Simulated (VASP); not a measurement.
# MgRh (Pm-3m) in VASP: further runs

Runs on MgRh. Level: r2SCAN. Tasks: single point.

All numbers are computed with VASP 6.6.1; they aren't measurements. Logs are shortened: lines on timing, memory, paths and dates and some standing lists are left out, and cuts for length are marked.

## Step 1: The cell of the first run

Symmetry: Pm-3m, No. 221, cubic system. Conventional cell: a = 3.093 Å, b = 3.093 Å, c = 3.093 Å, α = 90.00°, β = 90.00°, γ = 90.00°. Within 3.5 Å of Mg (site symmetry m-3m) lie 8 Rh at 2.68 Å and 6 Mg at 3.09 Å. Rh (site symmetry m-3m) has 8 Mg at 2.68 Å and 6 Rh at 3.09 Å within 3.5 Å.

## Step 2: Single point, r2SCAN

POSCAR

```
MgRh
1.0
    3.0933216003      0.0000000000      0.0000000000
    0.0000000000      3.0933216003      0.0000000000
    0.0000000000      0.0000000000      3.0933216003
Mg Rh
1 1
Direct
    0.0000000000      0.0000000000      0.0000000000
    0.5000000000      0.5000000000      0.5000000000
```

INCAR.step1

```
SYSTEM = MgRh
ALGO     = Normal         ! electronic algorithm
EDIFF    = 1E-4           ! SCF threshold, eV
ENCUT    = 520            ! plane-wave cutoff, eV
GGA      = PE             ! functional
ISMEAR   = -1             ! smearing method
LASPH    = .True.         ! aspherical terms in the spheres
LCHARG   = .False.        ! write CHGCAR
LREAL    = .False.        ! projectors in reciprocal space
LWAVE    = .True.         ! write WAVECAR
NBANDS   = 16             ! bands
NELM     = 80             ! most SCF steps
PREC     = Accurate       ! precision mode
SIGMA    = 0.1            ! smearing width, eV
```

INCAR.step2

```
SYSTEM = MgRh
ALGO     = Normal         ! electronic algorithm
EDIFF    = 1E-7           ! SCF threshold, eV
ENCUT    = 520            ! plane-wave cutoff, eV
ISIF     = 2              ! what is computed and relaxed
ISMEAR   = -1             ! smearing method
ISTART   = 1            
LASPH    = .True.         ! aspherical terms in the spheres
LCHARG   = .False.        ! write CHGCAR
LMIXTAU  = .True.       
LREAL    = .False.        ! projectors in reciprocal space
LWAVE    = .False.        ! write WAVECAR
METAGGA  = R2SCAN         ! meta-GGA
NBANDS   = 16             ! bands
NELM     = 80             ! most SCF steps
PREC     = Accurate       ! precision mode
SIGMA    = 0.1            ! smearing width, eV
```

KPOINTS

```
k-points
0
Gamma
  10 10 10
  0 0 0
```

Potentials or basis: VASP PAW PBE potentials, release 64 (Mg, Rh_pv).

Launch:

```
$ cat potpaw_PBE.64/Mg/POTCAR potpaw_PBE.64/Rh_pv/POTCAR > POTCAR
$ cp INCAR.step1 INCAR
$ mpirun -np 1 vasp_std > vasp.out
$ cp INCAR.step2 INCAR
$ mpirun -np 1 vasp_std > vasp.out
```

OUTCAR:

```text
SYSTEM = MgRh
   EDIFF = 1E-7
   ENCUT = 520
   ISIF = 2
   ISMEAR = -1
   ISTART = 1
   LASPH = .True.
   LREAL = .False.
   METAGGA = R2SCAN
   NELM = 80
   PREC = Accurate

 ion  position               nearest neighbor table
   1  0.000  0.000  0.000-   2 2.68   2 2.68   2 2.68   2 2.68   2 2.68   2 2.68   2 2.68   2 2.68

   2  0.500  0.500  0.500-   1 2.68   1 2.68   1 2.68   1 2.68   1 2.68   1 2.68   1 2.68   1 2.68

  LATTYP: Found a simple cubic cell.
 ALAT       =     3.0933216003

  Lattice vectors:

 A1 = (   3.0933216003,   0.0000000000,   0.0000000000)
 A2 = (   0.0000000000,   3.0933216003,   0.0000000000)
 A3 = (   0.0000000000,   0.0000000000,   3.0933216003)

Analysis of symmetry for initial positions (statically):
=====================================================================
 Subroutine PRICEL returns:
 Original cell was already a primitive cell.

 Routine SETGRP: Setting up the symmetry group for a
 simple cubic supercell.

 Subroutine GETGRP returns: Found 48 space group operations
 (whereof 48 operations were pure point group operations)
 out of a pool of 48 trial point group operations.

The static configuration has the point symmetry O_h .

Analysis of symmetry for dynamics (positions and initial velocities):
=====================================================================
 Subroutine PRICEL returns:
 Original cell was already a primitive cell.

 Routine SETGRP: Setting up the symmetry group for a
 simple cubic supercell.

 Subroutine GETGRP returns: Found 48 space group operations
 (whereof 48 operations were pure point group operations)
 out of a pool of 48 trial point group operations.

The dynamic configuration has the point symmetry O_h .

 Subroutine INISYM returns: Found 48 space group operations
 (whereof 48 operations are pure point group operations),
 and found     1 'primitive' translations

----------------------------------------------------------------------------------------

                                     Primitive cell

  volume of cell :      29.5989

  direct lattice vectors                    reciprocal lattice vectors
     3.093321600  0.000000000  0.000000000     0.323277088  0.000000000  0.000000000
     0.000000000  3.093321600  0.000000000     0.000000000  0.323277088  0.000000000
     0.000000000  0.000000000  3.093321600     0.000000000  0.000000000  0.323277088

  length of vectors
     3.093321600  3.093321600  3.093321600     0.323277088  0.323277088  0.323277088
[... 75 lines left out ...]
   ISPIN  =      1    spin polarized calculation?
   LNONCOLLINEAR =      F non collinear calculations
   LSORBIT =      F    spin-orbit coupling
   LASPH  =      T    aspherical Exc in radial PAW
   ENCUT  =  520.0 eV  38.22 Ry    6.18 a.u.   5.75  5.75  5.75*2*pi/ulx,y,z
   NELM   =     80;   NELMIN=  2; NELMDL=  0     # of ELM steps
   EDIFF  = 0.1E-06   stopping-criterion for ELM
   LREAL  =      F    real-space projection
   EDIFFG = 0.1E-05   stopping-criterion for IOM
   NSW    =      0    number of steps for IOM
   IBRION =     -1    ionic relax: 0-MD 1-quasi-New 2-CG
   NFREE  =      0    steps in history (QN), initial steepest desc. (CG)
   ISIF   =      2    stress and relaxation
   ISYM   =      2    0-nonsym 1-usesym 2-fastsym
   POTIM  = 0.5000    time-step for ionic-motion
   TEBEG  =    0.0;   TEEND  =   0.0 temperature during run
   PSTRESS=    0.0 pullay stress
   NELECT =      17.0000    total number of electrons
   NUPDOWN=      -1.0000    fix difference up-down
   EMIN   =  10.00;   EMAX   =-10.00  energy-range for DOS
   EFERMI =   0.00;   METHOD = LEGACY
   ISMEAR =    -1;   SIGMA  =   0.10  broadening in eV -4-tet -1-fermi 0-gaus
   EFERMI_NEDOS =   21; number of points for ismear=-14 and -15
   IALGO  =     38    algorithm
   IMIX   =      4    mixing-type and parameters
     AMIX     =   0.40;   BMIX     =  1.00
     AMIX_MAG =   1.60;   BMIX_MAG =  1.00
  volume/ion in A,a.u.               =      14.80        99.87
  Fermi-wavevector in a.u.,A,eV,Ry     =   1.360816  2.571569 25.195542  1.851820
  Thomas-Fermi vector in A             =   2.487446
   LORBIT       =      0    0 simple, 1 ext, 2 COOP (PROOUT), +10 PAW based schemes
   METAGGA = R2SCAN    functional components
   LHFCALC =     F    Hartree Fock is set to
   AEXX    =    0.0000 exact exchange contribution
   IVDW    =     0    specifies the selected vdW correction
   LEPSILON=     F    determine dielectric tensor
   LRPA    =     F    only Hartree local field effects (RPA)
 non-spin polarized calculation
  energy-cutoff  :      520.00
  volume of cell :       29.60
 maximum number of plane-waves:       840
 NGX is ok and might be reduce to    24
   NGX = 11   NGY = 11   NGZ = 11

 number of electron      17.0000011 magnetization

 Free energy of the ion-electron system (eV)
  ---------------------------------------------------
  ext. energy  EPLUGINS =         0.00000000
  ---------------------------------------------------
  free energy    TOTEN  =       -29.26726504 eV

  energy without entropy =      -29.22874078  energy(sigma->0) =      -29.24800291

 E-fermi :   6.6844     XC(G=0): -12.5936

 val. band max:        6.6071027187   @ k =   0.4000   0.4000   0.2000
 cond. band min:       6.6945359835   @ k =   0.5000   0.3000   0.0000
 fundamental gap:      0.0874332648
 Fermi energy:         6.6843532696

 k-point     1 :       0.0000    0.0000    0.0000
  band No.  band energies     occupation
      1     -39.9496      2.00000
      2     -39.9496      2.00000
      3     -39.9496      2.00000
      4      -0.6815      2.00000
      5       3.6196      2.00000
      6       3.6196      2.00000
[... 433 lines left out ...]
      3     -39.9531      2.00000
      4       1.1915      2.00000
      5       4.1152      2.00000
      6       4.2070      2.00000
[... 8 lines left out ...]
     15      23.4479      0.00000
     16      24.5545      0.00000

 [... further k-points ...]
[... 5 lines left out ...]
  --------------------------------------------------------------------------------------
  -------------------------------------------------------------------------------------
  Total       -0.0665135     -0.0665135     -0.0665135     -0.0000000      0.0000000      0.0000000
  in kB       -3.6003523     -3.6003523     -3.6003523     -0.0000000      0.0000000      0.0000000
  external PRESSURE =      -3.6003523 kB  Pullay stress =       0.0000000 kB

 VOLUME and BASIS-vectors are now :
 -----------------------------------------------------------------------------
  energy-cutoff  :      520.00
  volume of cell :       29.60
      direct lattice vectors                 reciprocal lattice vectors
     3.093321600  0.000000000  0.000000000     0.323277088  0.000000000  0.000000000
     0.000000000  3.093321600  0.000000000     0.000000000  0.323277088  0.000000000
     0.000000000  0.000000000  3.093321600     0.000000000  0.000000000  0.323277088

 POSITION                                       TOTAL-FORCE (eV/Angst)
 -----------------------------------------------------------------------------------
      0.00000      0.00000      0.00000         0.000000      0.000000      0.000000
      1.54666      1.54666      1.54666         0.000000      0.000000      0.000000
 -----------------------------------------------------------------------------------
    total drift:                                0.000000     -0.000000     -0.000000

  FREE ENERGIE OF THE ION-ELECTRON SYSTEM (eV)
  ---------------------------------------------------
  free  energy   TOTEN  =       -29.2672650400 eV

  energy  without entropy=      -29.2287407780  energy(sigma->0) =      -29.24800291
```

OSZICAR.step1:

```text
N       E                     dE             d eps       ncg     rms          rms(c)
DAV:   1     0.124339693996E+03    0.12434E+03   -0.10013E+04  1888   0.102E+03
DAV:   2    -0.801768870663E+01   -0.13236E+03   -0.12591E+03  2024   0.298E+02
DAV:   3    -0.990915573968E+01   -0.18915E+01   -0.18875E+01  2168   0.385E+01
DAV:   4    -0.992045315092E+01   -0.11297E-01   -0.11297E-01  2104   0.303E+00
DAV:   5    -0.992062300696E+01   -0.16986E-03   -0.16986E-03  2216   0.382E-01    0.558E+00
DAV:   6    -0.974259684137E+01    0.17803E+00   -0.95361E-01  1888   0.113E+01    0.180E+00
DAV:   7    -0.967243200836E+01    0.70165E-01   -0.13410E-01  1880   0.431E+00    0.123E+00
DAV:   8    -0.966206332226E+01    0.10369E-01   -0.80249E-03  2104   0.852E-01    0.764E-02
DAV:   9    -0.966197747085E+01    0.85851E-04   -0.16278E-04  2032   0.104E-01
   1 F= -.96619775E+01 E0= -.96388921E+01  d E =-.461708E-01
```

Wall time 45 s (1 thread of Intel Xeon Platinum 8259CL at 2.50GHz (Skylake/Cascade Lake), shared host); peak memory 0.16 GiB.

What came out:

```yaml
Free_energy: -29.2673 eV
Pressure: -0.4 GPa
Band_gap_on_the_k_mesh: zero (an odd number of electrons rules out a gap without spin polarisation)
```

Caveat: the PAW data sets were made with another functional, which shifts forces and pressure a little.

## Step 3: Single point, r2SCAN

POSCAR

```
MgRh
1.0
    3.0933216000      0.0000000000      0.0000000000
    0.0000000000      3.0933216000      0.0000000000
    0.0000000000      0.0000000000      3.0933216000
Mg Rh
1 1
Direct
    0.0000000000      0.0000000000      0.0000000000
    0.5000000000      0.5000000000      0.5000000000
```

INCAR.step1

```
SYSTEM = MgRh
  ALGO = Normal
  EDIFF = 1E-4
  ENCUT = 520
  GGA = PE
  ISMEAR = -1
  LASPH = .TRUE.
  LCHARG = .FALSE.
  LREAL = .FALSE.
  LWAVE = .TRUE.
  NBANDS = 16
  NELM = 80
  PREC = Accurate
  SIGMA = 0.1
```

INCAR.step2

```
SYSTEM = MgRh
  ALGO = Normal
  EDIFF = 1E-6
  ENCUT = 520
  ISIF = 2
  ISMEAR = -1
  ISTART = 1
  LASPH = .TRUE.
  LCHARG = .FALSE.
  LMIXTAU = .TRUE.
  LREAL = .FALSE.
  LWAVE = .FALSE.
  METAGGA = R2SCAN
  NBANDS = 16
  NELM = 80
  PREC = Accurate
  SIGMA = 0.1
```

KPOINTS

```
k-points
0
G
  11 11 11
  0 0 0
```

Potentials or basis: VASP PAW PBE potentials, release 64 (Mg, Rh_pv).

Launch:

```
$ cat potpaw_PBE.64/Mg/POTCAR potpaw_PBE.64/Rh_pv/POTCAR > POTCAR
$ cp INCAR.step1 INCAR
$ mpirun -np 1 vasp_std > vasp.out
$ cp INCAR.step2 INCAR
$ mpirun -np 1 vasp_std > vasp.out
```

OUTCAR:

```text
SYSTEM = MgRh
   EDIFF = 1E-6
   ENCUT = 520
   ISIF = 2
   ISMEAR = -1
   ISTART = 1
   LASPH = .TRUE.
   LREAL = .FALSE.
   METAGGA = R2SCAN
   NELM = 80
   PREC = Accurate

 ion  position               nearest neighbor table
   1  0.000  0.000  0.000-   2 2.68   2 2.68   2 2.68   2 2.68   2 2.68   2 2.68   2 2.68   2 2.68

   2  0.500  0.500  0.500-   1 2.68   1 2.68   1 2.68   1 2.68   1 2.68   1 2.68   1 2.68   1 2.68

  LATTYP: Found a simple cubic cell.
 ALAT       =     3.0933216000

  Lattice vectors:

 A1 = (   3.0933216000,   0.0000000000,   0.0000000000)
 A2 = (   0.0000000000,   3.0933216000,   0.0000000000)
 A3 = (   0.0000000000,   0.0000000000,   3.0933216000)

Analysis of symmetry for initial positions (statically):
=====================================================================
 Subroutine PRICEL returns:
 Original cell was already a primitive cell.

 Routine SETGRP: Setting up the symmetry group for a
 simple cubic supercell.

 Subroutine GETGRP returns: Found 48 space group operations
 (whereof 48 operations were pure point group operations)
 out of a pool of 48 trial point group operations.

The static configuration has the point symmetry O_h .

Analysis of symmetry for dynamics (positions and initial velocities):
=====================================================================
 Subroutine PRICEL returns:
 Original cell was already a primitive cell.

 Routine SETGRP: Setting up the symmetry group for a
 simple cubic supercell.

 Subroutine GETGRP returns: Found 48 space group operations
 (whereof 48 operations were pure point group operations)
 out of a pool of 48 trial point group operations.

The dynamic configuration has the point symmetry O_h .

 Subroutine INISYM returns: Found 48 space group operations
 (whereof 48 operations are pure point group operations),
 and found     1 'primitive' translations

[... 106 lines left out ...]
   NUPDOWN=      -1.0000    fix difference up-down
   EMIN   =  10.00;   EMAX   =-10.00  energy-range for DOS
   EFERMI =   0.00;   METHOD = LEGACY
   ISMEAR =    -1;   SIGMA  =   0.10  broadening in eV -4-tet -1-fermi 0-gaus
   EFERMI_NEDOS =   21; number of points for ismear=-14 and -15
   IALGO  =     38    algorithm
   IMIX   =      4    mixing-type and parameters
     AMIX     =   0.40;   BMIX     =  1.00
     AMIX_MAG =   1.60;   BMIX_MAG =  1.00
  volume/ion in A,a.u.               =      14.80        99.87
  Fermi-wavevector in a.u.,A,eV,Ry     =   1.360816  2.571569 25.195542  1.851820
  Thomas-Fermi vector in A             =   2.487446
   LORBIT       =      0    0 simple, 1 ext, 2 COOP (PROOUT), +10 PAW based schemes
   METAGGA = R2SCAN    functional components
   LHFCALC =     F    Hartree Fock is set to
   AEXX    =    0.0000 exact exchange contribution
   IVDW    =     0    specifies the selected vdW correction
   LEPSILON=     F    determine dielectric tensor
   LRPA    =     F    only Hartree local field effects (RPA)
 non-spin polarized calculation
  energy-cutoff  :      520.00
  volume of cell :       29.60
 maximum number of plane-waves:       812
 NGX is ok and might be reduce to    24
   NGX = 11   NGY = 11   NGZ = 11

 number of electron      17.0000011 magnetization

 Free energy of the ion-electron system (eV)
  ---------------------------------------------------
  ext. energy  EPLUGINS =         0.00000000
  ---------------------------------------------------
  free energy    TOTEN  =       -29.26805165 eV

  energy without entropy =      -29.22965665  energy(sigma->0) =      -29.24885415

 E-fermi :   6.6725     XC(G=0): -12.5900

 val. band max:        6.6604127167   @ k =   0.3636   0.3636   0.1818
 cond. band min:       6.7690988022   @ k =   0.4545   0.2727   0.0909
 fundamental gap:      0.1086860856
 Fermi energy:         6.6724824946

 k-point     1 :       0.0000    0.0000    0.0000
  band No.  band energies     occupation
      1     -39.9201      2.00000
      2     -39.9201      2.00000
      3     -39.9201      2.00000
      4      -0.6787      2.00000
      5       3.6354      2.00000
      6       3.6354      2.00000
[... 433 lines left out ...]
      3     -39.9227      2.00000
      4       0.9009      2.00000
      5       4.0588      2.00000
      6       4.1876      2.00000
[... 8 lines left out ...]
     15      23.9289      0.00000
     16      24.7995      0.00000

 [... further k-points ...]
[... 5 lines left out ...]
  --------------------------------------------------------------------------------------
  -------------------------------------------------------------------------------------
  Total       -0.0765117     -0.0765117     -0.0765117      0.0000000      0.0000000     -0.0000000
  in kB       -4.1415520     -4.1415520     -4.1415520      0.0000000      0.0000000     -0.0000000
  external PRESSURE =      -4.1415520 kB  Pullay stress =       0.0000000 kB

 VOLUME and BASIS-vectors are now :
 -----------------------------------------------------------------------------
  energy-cutoff  :      520.00
  volume of cell :       29.60
      direct lattice vectors                 reciprocal lattice vectors
     3.093321600  0.000000000  0.000000000     0.323277088  0.000000000  0.000000000
     0.000000000  3.093321600  0.000000000     0.000000000  0.323277088  0.000000000
     0.000000000  0.000000000  3.093321600     0.000000000  0.000000000  0.323277088

 POSITION                                       TOTAL-FORCE (eV/Angst)
 -----------------------------------------------------------------------------------
      0.00000      0.00000      0.00000         0.000000      0.000000      0.000000
      1.54666      1.54666      1.54666         0.000000      0.000000      0.000000
 -----------------------------------------------------------------------------------
    total drift:                                0.000000     -0.000000     -0.000000

  FREE ENERGIE OF THE ION-ELECTRON SYSTEM (eV)
  ---------------------------------------------------
  free  energy   TOTEN  =       -29.2680516523 eV

  energy  without entropy=      -29.2296566549  energy(sigma->0) =      -29.24885415
```

OSZICAR.step1:

```text
N       E                     dE             d eps       ncg     rms          rms(c)
DAV:   1     0.124435321300E+03    0.12444E+03   -0.10045E+04  1888   0.102E+03
DAV:   2    -0.800071499735E+01   -0.13244E+03   -0.12594E+03  2016   0.298E+02
DAV:   3    -0.990492839568E+01   -0.19042E+01   -0.19005E+01  2160   0.389E+01
DAV:   4    -0.991622949954E+01   -0.11301E-01   -0.11301E-01  2104   0.305E+00
DAV:   5    -0.991639899980E+01   -0.16950E-03   -0.16950E-03  2272   0.384E-01    0.554E+00
DAV:   6    -0.974690668871E+01    0.16949E+00   -0.95521E-01  1912   0.112E+01    0.181E+00
DAV:   7    -0.967510366423E+01    0.71803E-01   -0.13028E-01  1960   0.429E+00    0.122E+00
DAV:   8    -0.966467906203E+01    0.10425E-01   -0.76227E-03  2176   0.761E-01    0.903E-02
DAV:   9    -0.966453991060E+01    0.13915E-03   -0.33951E-04  2168   0.183E-01    0.600E-02
DAV:  10    -0.966453284408E+01    0.70665E-05   -0.13127E-05  1088   0.407E-02
   1 F= -.96645328E+01 E0= -.96426294E+01  d E =-.438069E-01
```

Wall time 43 s (1 thread of Intel Xeon Platinum 8259CL at 2.50GHz (Skylake/Cascade Lake), shared host); peak memory 0.16 GiB.

What came out:

```yaml
Free_energy: -29.2681 eV
Pressure: -0.4 GPa
Band_gap_on_the_k_mesh: zero (an odd number of electrons rules out a gap without spin polarisation)
```

Levels at points of the mesh, in eV from the Fermi level:
| k point | band 6 | band 7 | band 8 | band 9 | band 10 | band 11 | band 12 | band 13 |
| --- | --- | --- | --- | --- | --- | --- | --- | --- |
| (0.00, 0.00, 0.00) | -3.04 | -0.29 | -0.29 | -0.29 | 8.90 | 8.90 | 8.90 | 12.02 |

Caveat: the PAW data sets were made with another functional, which shifts forces and pressure a little.

The gap in the log of VASP goes by the Fermi energy; the results here count the filled bands.